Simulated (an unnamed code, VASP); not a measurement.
## Cross-check of P between VASP and the unnamed code

Aim: how closely do two programs agree when they are given the same cell, functional and k mesh? The cell is taken from a series of runs on this material, whose earlier steps may have relaxed, scaled, displaced or heated it; both programs get it as it stands.

Method: plane waves, with VASP 6.6.1 beside it; PBE with D3(BJ), in the unnamed code.

### Step 1. Starting point

The structure is orthorhombic, space group Cmce (No. 64). Conventional cell: a = 3.324 Å, b = 10.194 Å, c = 4.160 Å, α = 90.00°, β = 90.00°, γ = 90.00°. Nearest to P lie 3 P at 2.23 to 2.25 Å.

### Step 2. The unnamed code: relaxation of cell and atoms, PBE with D3(BJ), pair 1

The unnamed code runs on its PAW soft_1 files.

The relaxed volume is the usual yardstick between codes: in a stiff, nearly cubic crystal its relative difference is about their pressure difference at one cell divided by the bulk modulus.

input.yaml

```yaml
crystal:
  lattice:
    - [1.6619159953, -5.0972162576, 0.0]
    - [1.6619159953, 5.0972162576, 0.0]
    - [0.0, 0.0, 4.1601823986]
  atoms:
    - { symbol: P, position: [0.893561624, 0.106438376, 0.0717351128] }
    - { symbol: P, position: [0.606438376, 0.393561624, 0.5717351128] }
    - { symbol: P, position: [0.106438376, 0.893561624, 0.9282648872] }
    - { symbol: P, position: [0.393561624, 0.606438376, 0.4282648872] }
kpoints:
  mp_grid: { grid: [16, 16, 12] }
hamiltonian:
  xc: pbe
  dispersion: d3bj
  pseudopotentials: { kind: paw, paw: { folder: soft_1 } }
scf:
  occupations: { method: gaussian, width: 0.1 }
output:
  forces: true
  stress: true
  eigenvalues: true
  write_density: true
  write_potential: true
  elf: true
  volumetric_format: npy
relax:
  adjacent_minimum: "off"
  f_tol: 0.005
  max_steps: 80
  cell: { stress_tol: 0.05 }
```

On the command line:

```sh
dft run input.yaml --threads 4 --pin off --max-ram 8192MiB --backend cpu --events-out ev --progress --plain --runs-dir out
```

Numbers of over 12 decimals in the logs are rounded to 6 here.

Output:

```text
Engine: dft, aarch64-unknown-linux-gnu
Pseudopotentials: kind: paw
Pseudopotential: P, paw, valence charge 5, recommended cutoff 420 eV (normal), soft_1/P.paw
Functional definition: PBE
  parameter kappa = 0.804
  parameter beta = 0.066725
  exchange = pbe_x(kappa = kappa, mu = beta*pi^2/3)
  correlation = pbe_c(beta = beta)
Crystal: 4 atoms, lattice volume = 70.483 Å³
Basis set: ecut = 420 eV, 1381 PW (Γ), exchange–correlation on 72×72×60 points (8 copies of the dense FFT grid, shifted against one another)
Bands: 14, of which v1, the nominal top of the filled ones, is band 10 counted from 1 (9 counted from 0)
Symmetry: 8 space group operations
Space group: Cmce (ITA 64), of the structure as read, at distance tolerance 4.1e-5 Å
k-points: 511 of 3072
Non-local potential: P, projectors of the file, l = 0: 2, l = 1: 2, l = 2: 1
PAW form: soft (Blöchl's): semilocal exchange-correlation on the pseudo side does not see the compensation charge
PAW one-centre angular grid: P, 110 points (default); XC on 64 Gauss nodes
Initial density: superposition of atomic densities (chi_scale 0.1, normalization cell)
Initial wavefunctions: pseudopotential atomic-orbital guess
Functional: x = pbe(κ = 0.804, μ = 0.219515), c = pbe(β = 0.066725)
SCF iter   1: F=—  HF=-3024.299251 eV  |F-HF|=—  |Δ(HF+E_count)|=         —  Δρ=3.96e-2  dr2=7.04e-1  ethr=3.10e-3  ⟨swp⟩=7.4  Hψ=55221  notcnv=0
preconditioner: auto → Kerker (q_TF=auto, 2.212 Å⁻¹)  [metal: Δε(μ)=0.022 eV  Ē_g=9.088 eV  σ=0.100 eV  W_gap=0.12  n_scr=12 (ndim 8)  ℏωp=19.8 eV  f_vac=0.000  D(μ)=0.13/eV (n_scr^D=0)]
SCF iter   2: F=—  HF=-3024.208919 eV  |F-HF|=—  |Δ(HF+E_count)|=   9.03e-2  Δρ=2.39e-2  dr2=2.72e-1  ethr=3.10e-3  ⟨swp⟩=1.1  Hψ=11298  notcnv=0
SCF iter   3: F=—  HF=-3024.156101 eV  |F-HF|=—  |Δ(HF+E_count)|=   5.28e-2  Δρ=1.91e-3  dr2=1.65e-3  ethr=1.36e-3  ⟨swp⟩=2.9  Hψ=11917  notcnv=0
SCF iter   4: F=—  HF=-3024.157716 eV  |F-HF|=—  |Δ(HF+E_count)|=   1.61e-3  Δρ=5.08e-4  dr2=1.76e-4  ethr=8.24e-6  ⟨swp⟩=2.1  Hψ=12238  notcnv=0
SCF iter   5: F=—  HF=-3024.157865 eV  |F-HF|=—  |Δ(HF+E_count)|=   1.49e-4  Δρ=6.93e-5  dr2=3.38e-6  ethr=8.79e-7  ⟨swp⟩=2.5  Hψ=12095  notcnv=0
SCF iter   6: F=—  HF=-3024.157848 eV  |F-HF|=—  |Δ(HF+E_count)|=   1.67e-5  Δρ=1.36e-5  dr2=1.41e-7  ethr=1.69e-8  ⟨swp⟩=2.6  Hψ=13059  notcnv=0
SCF iter   7: F=-3024.157848 eV  HF=-3024.157848 eV  |F-HF|=8.09e-10  |Δ(HF+E_count)|=   8.72e-8  Δρ=2.62e-6  dr2=6.78e-9  ethr=5.00e-10  ⟨swp⟩=13.1  Hψ=65256  notcnv=0
SCF 1 converged in 7 iterations: F = -3024.157848 eV  dr2 = 6.78e-9
  greatest PAW one-centre occupation: 0.809 electrons in one spin orbital (limit 2), on the P atom at site 3 (counted from 0), in its partial waves of l = 0
relax step   1: F+E_penalty+E_count = -3024.15784824 eV  Δ(F+E_penalty+E_count) = +0.000e0 eV  max|allowed force component| = 3.899e-3 eV/Å  Δτ_max = 0.0000 Å  P = +0.001 GPa  Ω = 70.483 Å³  (7 SCF iters, dr2 threshold 1.00e-7 eV, accepted)
[...]
relax step   2: F+E_penalty+E_count = -3024.15785640 eV  Δ(F+E_penalty+E_count) = -8.162e-6 eV  max|allowed force component| = 2.300e-3 eV/Å  Δτ_max = 0.0001 Å  P = +0.005 GPa  Ω = 70.491 Å³  energy of the carried Pulay correction = -3.690e-7 eV  (4 SCF iters, dr2 threshold 6.49e-9 eV, accepted)
[...]
relax step   3: F+E_penalty+E_count = -3024.15785684 eV  Δ(F+E_penalty+E_count) = -4.450e-7 eV  max|allowed force component| = 2.299e-3 eV/Å  Δτ_max = 0.0000 Å  P = +0.005 GPa  Ω = 70.491 Å³  stress off target by 1.69e-2 GPa  SCF on the basis re-selected at this cell (its energy is not comparable with the rows above)  (5 SCF iters)
basis re-selected at this cell: Δ(F+E_penalty+E_count) = -4.450e-7 eV, ΔP = +0.000 GPa vs the last step (what re-selecting the basis moved, of the pressure what is left beyond the Pulay correction that the steps carried, after the strain that the cell walked since its last selection, with what the two solves' SCF thresholds leave and, on support functions, any second-order correction that the steps lacked; it is no m [...]
SCF converged after 5 iterations
Free energy (F): -3024.157857 eV
Harris-Foulkes:  -3024.157857 eV  (|F-HF|=1.23e-11)
Internal energy: -3024.157055 eV  (E = F + TS)
E sigma→0 (E₀):  -3024.157456 eV
Entropy (-TS):   -0.000801 eV (-0.200 meV/atom)
Fermi energy:    8.552531 eV
--- Per-component energies (eV) ---
  E_band       = 35.016151
  E_kinetic    = 275.107617
  E_local      = -211.195337  (includes V_loc(G=0)·N_el)
  E_nonlocal   = 130.347146
  E_hartree    = 57.823811
  E_xc         = -291.534847
  E_vxc        = -244.109714  (∫ρ·V_xc dr)
  E_paw        = -2232.607064  (= ΣΔE_a)
  E_vpaw       = -30.781210  (= ΣTr[D̂ρ^β])
  E_aug_tail   = -0.000001  (compensation charges beyond the density's cutoff)
  E_ewald      = -750.504791
  E_disp       = -1.593588  (pairwise vdW)
  E_smearing   = -0.000801  (= −TS)
  E_closure    = -0.000000  (closes the sum)
  Σ components = -3024.157857   (vs F -3024.157857, Δ=0.00e0)
--- Forces (eV/Å), atoms counted from 1 ---
  atom   1  P      0.00000000    -0.00144191     0.00229904
  atom   2  P      0.00000000     0.00144191     0.00229904
  atom   3  P      0.00000000     0.00144191    -0.00229904
  atom   4  P      0.00000000    -0.00144191    -0.00229904
  max |Σ_I F_I| component: 1.39e-17 eV/Å
--- Stress (GPa, compression-positive) ---
        0.016857       0.000000       0.000000
        0.000000      -0.010296       0.000000
        0.000000       0.000000       0.009397
  P = ⅓ Tr σ = 0.0053 GPa (0.053 kbar)
--- Band table (eV; the first three rows and the last of 511) ---
  k-point 0: bands = [... 6 lower, 4.4384, 5.6582, 5.8543, 7.1645, 9.5619, 9.7578, 10.4086, 11.9728]
  k-point 1: bands = [... 6 lower, 4.4736, 5.8576, 6.1546, 6.8774, 9.5792, 10.1028, 10.3796, 11.7874]
  k-point 2: bands = [... 6 lower, 4.5772, 5.8604, 6.2680, 6.9835, 9.7482, 10.2558, 10.7652, 11.3751]
  k-point 510: bands = [... 6 lower, 6.1152, 6.1152, 7.2868, 7.2868, 9.8445, 9.8445, 11.2582, 11.2582]
--- Relaxed structure (2 steps of the walk, 2 accepted, 1 SCFs on fresh bases) ---
  F+E_penalty+E_count = -3024.15785684 eV   max|allowed force component| = 2.299e-3 eV/Å   (the final SCF, on the basis selected at the relaxed cell)
  cell:  # Å, volume = 70.4908 Å³
    - [1.661294, -5.096814, -1.372427112904341e-19]
    - [1.661294, 5.096814, 1.372427112904341e-19]
    - [0.0, 1.120130445702213e-19, 4.162529]
  atoms:
    - { symbol: P, position: [0.893567, 0.106433, 0.071738] }
    - { symbol: P, position: [0.606433, 0.393567, 0.571738] }
    - { symbol: P, position: [0.106433, 0.893567, 0.928262] }
    - { symbol: P, position: [0.393567, 0.606433, 0.428262] }
```

The job ended after 22 s (4 threads of Arm Neoverse V2, shared host; peak memory 0.73 GiB).

### Step 3. VASP: relaxation of cell and atoms, PBE with D3(BJ), pair 1

The same cell, functional, mesh and smearing now go to VASP, with its own data sets.

Lines of VASP's logs that name or quote its potential files are left out.

INCAR

```
SYSTEM = P
PREC = Accurate
ENCUT = 500
EDIFF = 1E-07
NELM = 120
ISMEAR = 0
SIGMA = 0.1
LREAL = .FALSE.
ALGO = Normal
GGA = PE
IVDW = 12
NBANDS = 16
LORBIT = 11
LWAVE = .FALSE.
LCHARG = .FALSE.
ISIF = 3
IBRION = 2
NSW = 80
EDIFFG = -0.005
LASPH = .TRUE.
GGA_COMPAT = .FALSE.
NELMIN = 4
KPAR = 2
```

POSCAR

```
P
1.0
    1.6619160000     -5.0972160000      0.0000000000
    1.6619160000      5.0972160000      0.0000000000
    0.0000000000      0.0000000000      4.1601820000
P
4
Direct
    0.8935616030      0.1064383970      0.0717350827
    0.6064383970      0.3935616030      0.5717350827
    0.1064383970      0.8935616030      0.9282649173
    0.3935616030      0.6064383970      0.4282649173
```

KPOINTS

```
Automatic mesh
0
Gamma
16 16 12
0 0 0
```

Potentials, in the order of the species: P (PBE family, release 64).

On the command line:

```sh
mpirun -np 2 vasp_std
```

Output:

```text
[banner, memory and clock lines left out]
running    2 mpi-ranks, on    1 nodes
 distrk:  each k-point on    1 cores,    2 groups
 distr:  one band on    1 cores,    1 groups

 POSCAR found type information on POSCAR P
 POSCAR found :  1 types and       4 ions
 LDA part: xc-table for (Slater+PW92), standard interpolation
 POSCAR, INCAR and KPOINTS ok, starting setup
 FFT: planning ... GRIDC
 FFT: planning ... GRID_SOFT
 FFT: planning ... GRID
 WAVECAR not read
 entering main loop
       N       E                     dE             d eps       ncg     rms          rms(c)
DAV:   1     0.564045995124E+02    0.56405E+02   -0.83306E+03 16352   0.104E+03
DAV:   2    -0.183697086242E+02   -0.74774E+02   -0.72303E+02 22296   0.159E+02
DAV:   3    -0.214800659845E+02   -0.31104E+01   -0.30960E+01 22376   0.346E+01
DAV:   4    -0.215097949980E+02   -0.29729E-01   -0.29720E-01 20264   0.408E+00
DAV:   5    -0.215103058659E+02   -0.51087E-03   -0.51084E-03 22440   0.493E-01    0.103E+01
DAV:   6    -0.214143857012E+02    0.95920E-01   -0.56073E-02 19704   0.138E+00    0.611E+00
DAV:   7    -0.213746863177E+02    0.39699E-01   -0.94840E-02 21240   0.183E+00    0.290E-01
DAV:   8    -0.213744744748E+02    0.21184E-03   -0.10034E-02 19200   0.639E-01    0.148E-01
DAV:   9    -0.213745276059E+02   -0.53131E-04   -0.49407E-04 22432   0.143E-01    0.724E-02
DAV:  10    -0.213745390085E+02   -0.11403E-04   -0.59636E-05 20680   0.451E-02    0.299E-02
DAV:  11    -0.213745467543E+02   -0.77458E-05   -0.11503E-05 20208   0.257E-02    0.870E-03
DAV:  12    -0.213745472007E+02   -0.44638E-06   -0.56608E-07 20888   0.513E-03    0.266E-03
DAV:  13    -0.213745471550E+02    0.45635E-07   -0.10221E-07 12016   0.226E-03
   1 F= -.22968022E+02 E0= -.22967633E+02  d E =-.229680E+02
[... from here on, the cycles between the ionic steps are left out ...]
   2 F= -.22968210E+02 E0= -.22967819E+02  d E =-.187975E-03
   3 F= -.22968507E+02 E0= -.22968117E+02  d E =-.485668E-03
   4 F= -.22968507E+02 E0= -.22968117E+02  d E =-.485586E-03
   5 F= -.22968552E+02 E0= -.22968164E+02  d E =-.451660E-04
   6 F= -.22968644E+02 E0= -.22968260E+02  d E =-.136902E-03
   7 F= -.22968631E+02 E0= -.22968258E+02  d E =-.123668E-03
   8 F= -.22968671E+02 E0= -.22968292E+02  d E =-.163608E-03
   9 F= -.22968697E+02 E0= -.22968319E+02  d E =-.266073E-04
  10 F= -.22968730E+02 E0= -.22968352E+02  d E =-.588976E-04
 curvature:  -1.58 expect dE=-0.192E-04 dE for cont linesearch -0.924E-09
 trial: gam= 0.09757 g(F)=  0.552E-05 g(S)=  0.662E-05 ort =-0.515E-06 (trialstep = 0.369E+00)
 search vector abs. value=  0.164E-04
 bond charge predicted
       N       E                     dE             d eps       ncg     rms          rms(c)
DAV:   1    -0.213789939807E+02   -0.13500E-04   -0.46996E-05 17928   0.359E-02    0.443E-03
DAV:   2    -0.213789935830E+02    0.39777E-06   -0.21453E-06 22728   0.923E-03    0.226E-03
DAV:   3    -0.213789934413E+02    0.14162E-06   -0.51229E-07 19704   0.396E-03    0.101E-03
DAV:   4    -0.213789934366E+02    0.47150E-08   -0.68516E-08  9320   0.158E-03
  11 F= -.22968733E+02 E0= -.22968355E+02  d E =-.373274E-05
 trial-energy change:   -0.000004  1 .order   -0.000004   -0.000004   -0.000003
 step:   1.1325(harm=  1.1325)  dis= 0.00013  next Energy=   -22.968737 (dE=-0.684E-05)
 reached required accuracy - stopping structural energy minimisation
```

Hardware: 2 MPI ranks of Intel Xeon 6975P-C (Granite Rapids), shared host.

Parts of OUTCAR (step 3):

```text
ion  position               nearest neighbor table
   1  0.894  0.106  0.072-   4 2.23   4 2.23   3 2.25
   2  0.606  0.394  0.572-   3 2.23   3 2.23   4 2.25
   3  0.106  0.894  0.928-   2 2.23   2 2.23   1 2.25
   4  0.394  0.606  0.428-   1 2.23   1 2.23   2 2.25

  LATTYP: Found a base centered orthorhombic cell.
 ALAT       =     3.3238320000
 B/A-ratio  =     3.0670719820
 C/A-ratio  =     1.2516222240

 Subroutine GETGRP returns: Found  8 space group operations
 (whereof  4 operations were pure point group operations)

The static configuration has the point symmetry C_2h.
 The point group associated with its full space group is D_2h.

 Found    511 irreducible k-points:

   k-points           NKPTS =    511   k-points in BZ     NKDIM =    511   number of bands    NBANDS=     16

   dimension x,y,z NGX =    40 NGY =   40 NGZ =   30
   dimension x,y,z NGXF=    80 NGYF=   80 NGZF=   60

   ENCUT  =  500.0 eV  36.75 Ry    6.06 a.u.   9.77  9.77  7.58*2*pi/ulx,y,z

   NELECT =      20.0000    total number of electrons

 k-points in reciprocal lattice and weights: Automatic mesh
   0.00000000  0.00000000  0.00000000       0.000
   0.06250000 -0.00000000  0.00000000       0.001
   0.12500000 -0.00000000  0.00000000       0.001
   0.18750000 -0.00000000  0.00000000       0.001
   0.25000000 -0.00000000  0.00000000       0.001
   0.31250000 -0.00000000  0.00000000       0.001
   0.37500000 -0.00000000  0.00000000       0.001
   0.43750000 -0.00000000  0.00000000       0.001
   0.50000000 -0.00000000  0.00000000       0.001
[...]
-0.43750000  0.43750000  0.50000000       0.001
   0.50000000  0.50000000  0.50000000       0.000

 Edisp (eV)   -1.58975

 average (electrostatic) potential at core
       1 -82.1269       2 -82.1269       3 -82.1269       4 -82.1269

 E-fermi :   7.4292

 k-point     1 :       0.0000    0.0000    0.0000
  band No.  band energies     occupation
    ...
      6       3.1247      2.00000
      7       3.3039      2.00000
      8       4.5191      2.00000
      9       4.7305      2.00000
     10       6.0111      2.00000
     11       8.3939      0.00000
     12       8.6242      0.00000
     13       9.2918      0.00000
     14      10.8231      0.00000
     15      12.8595      0.00000
    ...

 k-point     2 :       0.0625   -0.0000    0.0000
  band No.  band energies     occupation
    ...
      6       2.8934      2.00000
      7       3.0654      2.00000
      8       4.5391      2.00000
      9       4.6435      2.00000
     10       6.0891      2.00000
     11       8.4485      0.00000
     12       8.9641      0.00000
     13       9.6790      0.00000
     14      10.5608      0.00000
     15      12.5599      0.00000
    ...

 k-point     3 :       0.1250   -0.0000    0.0000
  band No.  band energies     occupation
    ...
      6       2.4693      2.00000
      7       2.5797      2.00000
      8       4.5230      2.00000
      9       4.5971      2.00000
     10       6.2263      2.00000
     11       8.6012      0.00000
     12       9.8657      0.00000
     13       9.9391      0.00000
     14      10.5707      0.00000
     15      11.8786      0.00000
    ...

 Edisp (eV)   -1.58974

  Total      -0.01431    -0.00079     0.00677     0.00000     0.00000     0.00000
  in kB      -0.32456    -0.01788     0.15367     0.00000     0.00000     0.00000
  external pressure =       -0.06 kB  Pullay stress =        0.00 kB

  energy-cutoff  :      500.00
  volume of cell :       70.63
      direct lattice vectors                 reciprocal lattice vectors
     1.658409925 -5.097591556 -0.000000000     0.301493613 -0.098085536  0.000000000
     1.658409925  5.097591556  0.000000000     0.301493613  0.098085536 -0.000000000
     0.000000000  0.000000000  4.177352505     0.000000000 -0.000000000  0.239386070

 POSITION                                       TOTAL-FORCE (eV/Angst)
 -----------------------------------------------------------------------------------
      1.65841     -4.01654      0.30436         0.000000     -0.000611     -0.003542
      1.65841     -1.08105      2.39303         0.000000      0.000611     -0.003542
      1.65841      4.01654      3.87300         0.000000      0.000611      0.003542
      1.65841      1.08105      1.78432         0.000000     -0.000611      0.003542
 -----------------------------------------------------------------------------------
    total drift:                               -0.000000      0.000000      0.000000

  FREE ENERGIE OF THE ION-ELECTRON SYSTEM (eV)
  ---------------------------------------------------
  free  energy   TOTEN  =       -22.9687334089 eV

  energy  without entropy=      -22.9679775319  energy(sigma->0) =      -22.96835547

 reached required accuracy - stopping structural energy minimisation

 total charge
# of ion       s       p       d       tot
------------------------------------------
    1        1.085   1.377   0.000   2.462
    2        1.085   1.377   0.000   2.462
    3        1.085   1.377   0.000   2.462
    4        1.085   1.377   0.000   2.462
--------------------------------------------------
tot          4.340   5.508   0.000   9.849

[... 3 further parts left out ...]
```

CONTCAR:

```
P
   1.00000000000000
     1.6584099248211803   -5.0975915564424765   -0.0000000000000000
     1.6584099248211803    5.0975915564424765    0.0000000000000000
     0.0000000000000000    0.0000000000000000    4.1773525052244667
  P
     4
Direct
     0.8939646030184626    0.1060353969815374    0.0728587329331367
     0.6060353969815374    0.3939646030184625    0.5728587329331367
     0.1060353969815374    0.8939646030184626    0.9271412670668633
     0.3939646030184625    0.6060353969815374    0.4271412670668633
```

The run keeps the 8 symmetry operations of its start, so it cannot find a distortion of lower symmetry.

### Step 4. Comparison

Known differences besides the potentials themselves: the cutoff is 420 eV in the unnamed code and 500 eV in VASP; the unnamed code adds a Pulay correction to the stress that steers its cell, VASP none. Total energies have different zeros and are not compared.

Compared:

| quantity | unnamed code | VASP | difference |
| --- | --- | --- | --- |
| volume (Å³) | 70.49 | 70.63 | -0.20 % |
| edge a after relaxation, in the typed setting (Å) | 5.361 | 5.361 | +0.00 % |
| edge c after relaxation, in the typed setting (Å) | 4.162 | 4.177 | -0.36 % |

[end of part 1 of 2]

[Lines on the potential files, build, host, timing and source positions are cut from VASP's logs without a mark.]

[Logs are printed without paths, hosts, clocks, repeated set-up lines and the standing remarks that a program may print on its own settings, such as how far it seeks lower states.]

[Hosts, paths, dates, database ids (printed as entryN), source tags and the programs' standing remarks are cut or masked in the printed files.]

[VASP runs that did not converge can be left out without a line of their own.]
